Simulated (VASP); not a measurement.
# KNaICl (P4mm) in VASP: further runs, part 2 of 2

VASP 6.6.1.

**3. Single point, PBEsol (atoms displaced along a vibrational mode, the cell strained)**

The input, INCAR:

```
SYSTEM = KNaICl
PREC = Accurate
ENCUT = 500
EDIFF = 1E-6
ISMEAR = 0
SIGMA = 0.05
LREAL = .False.
LASPH = .True.
NELM = 120
ALGO = Normal
ISIF = 2
LWAVE = .False.
LCHARG = .True.
GGA = PS
LELF = .True.
LVHAR = .True.
NBANDS = 23
GGA_COMPAT = .False.
```

The input, KPOINTS:

```
Automatic mesh
0
Gamma
  4 4 2
  0 0 0
```

The input, POSCAR:

```
KNaICl
1.0
    4.3079250866      0.0000000000      0.0000000000
    0.0000000000      4.3079250866      0.0000000000
    0.0000000000      0.0000000000      6.6848318089
K Na I Cl
1 1 1 1
Direct
    0.5000000000      0.5000000000      0.4998153634
    0.0000000000      0.0000000000     -0.0628288059
    0.5000000000      0.5000000000      0.0015748400
    0.0000000000      0.0000000000      0.5353112692
```

Potentials or basis: VASP PAW PBE potentials, release 64 (K_sv, Na_pv, I, Cl).

On the command line:

```
> cat potpaw_PBE.64/K_sv/POTCAR potpaw_PBE.64/Na_pv/POTCAR potpaw_PBE.64/I/POTCAR potpaw_PBE.64/Cl/POTCAR > POTCAR
> mpirun -np 1 vasp_std > vasp.out
```

Run time: 25 s. Hardware: 1 thread of Intel Xeon 8481C, shared host; peak memory 0.24 GiB.

Results (log left out):

- Free energy: -12.5318 eV
- Pressure: 1.6 GPa
- Largest force: 0.077 eV/Å
- Band gap on the k mesh: 4.10 eV (least direct gap 4.20 eV)

Forces on the atoms (eV/Å):
```
K    0.000  0.000 -0.039
Na   0.000  0.000  0.001
I    0.000  0.000  0.077
Cl   0.000  0.000 -0.039
```

Stress tensor (GPa, compression positive):
```
1.55 0.00 0.00
0.00 1.55 0.00
0.00 0.00 1.67
```

Levels at points of the mesh, in eV from the valence-band top:
```tsv
k point	band 13	band 14	band 15	band 16	band 17	band 18
(0.00, 0.00, 0.00)	-0.33	-0.09	-0.09	4.10	5.71	6.18
(0.50, 0.00, 0.00)	-1.07	-0.58	0.00	6.07	6.31	7.38
(0.50, 0.50, 0.00)	-0.97	-0.97	-0.32	4.89	5.56	5.56
(0.00, 0.00, 0.50)	-0.82	-0.16	-0.16	5.10	6.20	6.21
(0.50, 0.00, 0.50)	-0.87	-0.65	-0.02	5.49	6.01	8.21
(0.50, 0.50, 0.50)	-1.16	-1.16	-0.67	5.44	7.10	7.10
```

Caveat: the k points lie up to 0.47 Å⁻¹ apart; the cell differs from its parent crystal (atoms displaced along a vibrational mode, the cell strained); the PAW data sets were made with another functional, which shifts forces and pressure a little; spin-orbit coupling is left out, which moves the levels of the heavy elements. A k mesh can miss the band edges.

**4. Single point, PBEsol (atoms displaced along a vibrational mode, the cell strained)**

The input, INCAR:

```
SYSTEM = KNaICl
PREC     = Accurate       ! precision mode
ENCUT    = 500            ! plane-wave cutoff, eV
EDIFF    = 1E-6           ! SCF threshold, eV
ISMEAR   = 0              ! smearing method
SIGMA    = 0.05           ! smearing width, eV
LREAL    = .False.        ! projectors in reciprocal space
LASPH    = .True.         ! aspherical terms in the spheres
NELM     = 120            ! most SCF steps
ALGO     = Normal         ! electronic algorithm
ISIF     = 2              ! what is computed and relaxed
LWAVE    = .False.        ! write WAVECAR
LCHARG   = .False.        ! write CHGCAR
GGA      = PS             ! functional
NBANDS   = 23             ! bands
GGA_COMPAT= .False.
```

The input, KPOINTS:

```
regular mesh
0
Gamma
  4 4 2
  0 0 0
```

The input, POSCAR:

```
KNaICl
1.0
    4.6031460907      0.0000000000      0.0000000000
    0.0000000000      4.6031460907      0.0000000000
    0.0000000000      0.0000000000      6.6848318089
K Na I Cl
1 1 1 1
Direct
    0.5000000000      0.5000000000      0.4996922723
    0.0000000000      0.0000000000     -0.1047146765
    0.5000000000      0.5000000000      0.0026247333
    0.0000000000      0.0000000000      0.5588521154
```

Potentials or basis: VASP PAW PBE potentials, release 64 (K_sv, Na_pv, I, Cl).

On the command line:

```
> cat potpaw_PBE.64/K_sv/POTCAR potpaw_PBE.64/Na_pv/POTCAR potpaw_PBE.64/I/POTCAR potpaw_PBE.64/Cl/POTCAR > POTCAR
> mpirun -np 1 vasp_std > vasp.out
```

OUTCAR:

```text
SYSTEM = KNaICl
   PREC = Accurate
   ENCUT = 500
   EDIFF = 1E-6
   ISMEAR = 0
   LREAL = .False.
   LASPH = .True.
   NELM = 120
   ISIF = 2
   GGA = PS

 ion  position               nearest neighbor table
   1  0.500  0.500  0.500-   3 3.32   3 3.36
   2  0.000  0.000  0.895-   4 2.25
   3  0.500  0.500  0.003-   1 3.32   1 3.36
   4  0.000  0.000  0.559-   2 2.25

  LATTYP: Found a simple tetragonal cell.
[... 495 lines left out ...]

  FORCE on cell =-STRESS in cart. coord.  units (eV):
  Direction    XX          YY          ZZ          XY          YZ          ZX
  --------------------------------------------------------------------------------------
  -------------------------------------------------------------------------------------
  Total       -1.1698906     -1.1698906      5.3023298      0.0000000      0.0000000      0.0000000
  in kB      -13.2329240    -13.2329240     59.9759753      0.0000000      0.0000000      0.0000000
  external PRESSURE =      11.1700424 kB  Pullay stress =       0.0000000 kB

 VOLUME and BASIS-vectors are now :
 -----------------------------------------------------------------------------
  energy-cutoff  :      500.00
  volume of cell :      141.64
      direct lattice vectors                 reciprocal lattice vectors
     4.603146091  0.000000000  0.000000000     0.217242725  0.000000000  0.000000000
     0.000000000  4.603146091  0.000000000     0.000000000  0.217242725  0.000000000
     0.000000000  0.000000000  6.684831809     0.000000000  0.000000000  0.149592395

 POSITION                                       TOTAL-FORCE (eV/Angst)
 -----------------------------------------------------------------------------------
      2.30157      2.30157      3.34036         0.000000     -0.000000      0.015973
      0.00000      0.00000      5.98483         0.000000      0.000000      2.044338
      2.30157      2.30157      0.01755         0.000000     -0.000000     -0.062231
      0.00000      0.00000      3.73583         0.000000      0.000000     -1.998080
 -----------------------------------------------------------------------------------
    total drift:                                0.000000      0.000000     -0.000078

  FREE ENERGIE OF THE ION-ELECTRON SYSTEM (eV)
  ---------------------------------------------------
  free  energy   TOTEN  =       -12.1960866044 eV

  energy  without entropy=      -12.1960866044  energy(sigma->0) =      -12.19608660
```

It took 32 s on 1 thread of Intel Xeon 8481C, shared host; peak memory 0.26 GiB.

Results:

- Free energy: -12.1961 eV
- Pressure: 1.1 GPa
- Largest force: 2.044 eV/Å
- Band gap on the k mesh: 3.77 eV (least direct gap 3.84 eV)

Forces in eV/Å, atoms in the order of the input:
```
K    0.000  0.000  0.016
Na   0.000  0.000  2.044
I    0.000  0.000 -0.062
Cl   0.000  0.000 -1.998
```

Caveat: the k points lie up to 0.47 Å⁻¹ apart; the cell differs from its parent crystal (atoms displaced along a vibrational mode, the cell strained); the PAW data sets were made with another functional, which shifts forces and pressure a little; spin-orbit coupling is left out, which moves the levels of the heavy elements. A k mesh can miss the band edges.

**5. Summary**

```tsv
cell	gap on the mesh (eV)	pressure (GPa)	largest force (eV/Å)
a = 4.544, b = 4.544, c = 6.685 Å, 4 atoms, atomic positions A	3.89	-0.7	0.10
a = 4.308, b = 4.308, c = 6.685 Å, 4 atoms, atomic positions B	4.10	1.6	0.08
a = 4.603, b = 4.603, c = 6.685 Å, 4 atoms, atomic positions C	3.77	1.1	2.04
```

Alike in all rows: task single point; level PBEsol; potentials or basis VASP PAW PBE potentials, release 64 (K_sv, Na_pv, I, Cl); no spin polarisation; k mesh 4 × 4 × 2; cutoff (eV) 500; smearing gaussian 0.05 eV.

Caveats: all runs use coarse meshes; the PAW data sets were made with another functional, which shifts forces and pressure a little; spin-orbit coupling is left out, which moves the levels of the heavy elements.

Total energies depend on the potentials used, so only differences within one code and one set of settings carry meaning.
